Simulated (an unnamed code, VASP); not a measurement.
## Two plane-wave programs on YGe

```
Y Ge
1.0
     2.10417   -5.39518    0.00000
     2.10417    5.39518    0.00000
     0.00000    0.00000    4.03049
Y Ge
2 2
Cartesian
  2.1042 3.9824 1.0076
  2.1042 -3.9824 3.0229
  2.1042 0.9313 1.0076
  2.1042 -0.9313 3.0229
```

Alike in both runs: task single point; functional PBEsol; k mesh 10 × 10 × 10; occupations gaussian, width 0.1 eV; no spin polarisation.

|  | VASP | unnamed code |
| --- | --- | --- |
| version | VASP 6.6.1 | unnamed code |
| potentials or method | VASP PAW PBE potentials, release 64 (Y_sv, Ge_d), cutoff 520 eV | scalar-relativistic, plane waves, PAW |
| valence electrons in the cell | 50 | 50 |

```csv
,VASP,unnamed code,unnamed code less VASP
gap on the k mesh at the Fermi level (eV),none,none,-
pressure (GPa),-2.3,-2.3,+0.02
"traceless stress, the component that is largest in VASP (GPa)",1.48,1.48,+0.007
rms of the force components (eV/Å),0.255,0.255,-0.0002
```

VASP's potentials were made for PBE, not for PBEsol. Atom by atom the forces differ by 0.002 eV/Å (rms over components). A gap of «none» marks a metal or a gap that the smearing closes. With one functional, cell and mesh, what is left measures potentials, basis and numerics.

How long it took:

|  | VASP | unnamed code |
| --- | --- | --- |
| wall time | not given | 62 s |
| run on | 1 core | 1 thread |
| processor | Intel Xeon Platinum 8259CL (Skylake/Cascade Lake) | not recorded |
| launch command | `mpirun -np 1 vasp_std > vasp.out` | `dft run input.yaml --threads 1 --pin off --max-ram 1331MiB --backend cpu --events-out ev --progress --plain --runs-dir out` |

Each run was timed once on a host shared with other jobs, which can slow it. A run may also have computed things that aren't shown. The unnamed code was a development build.
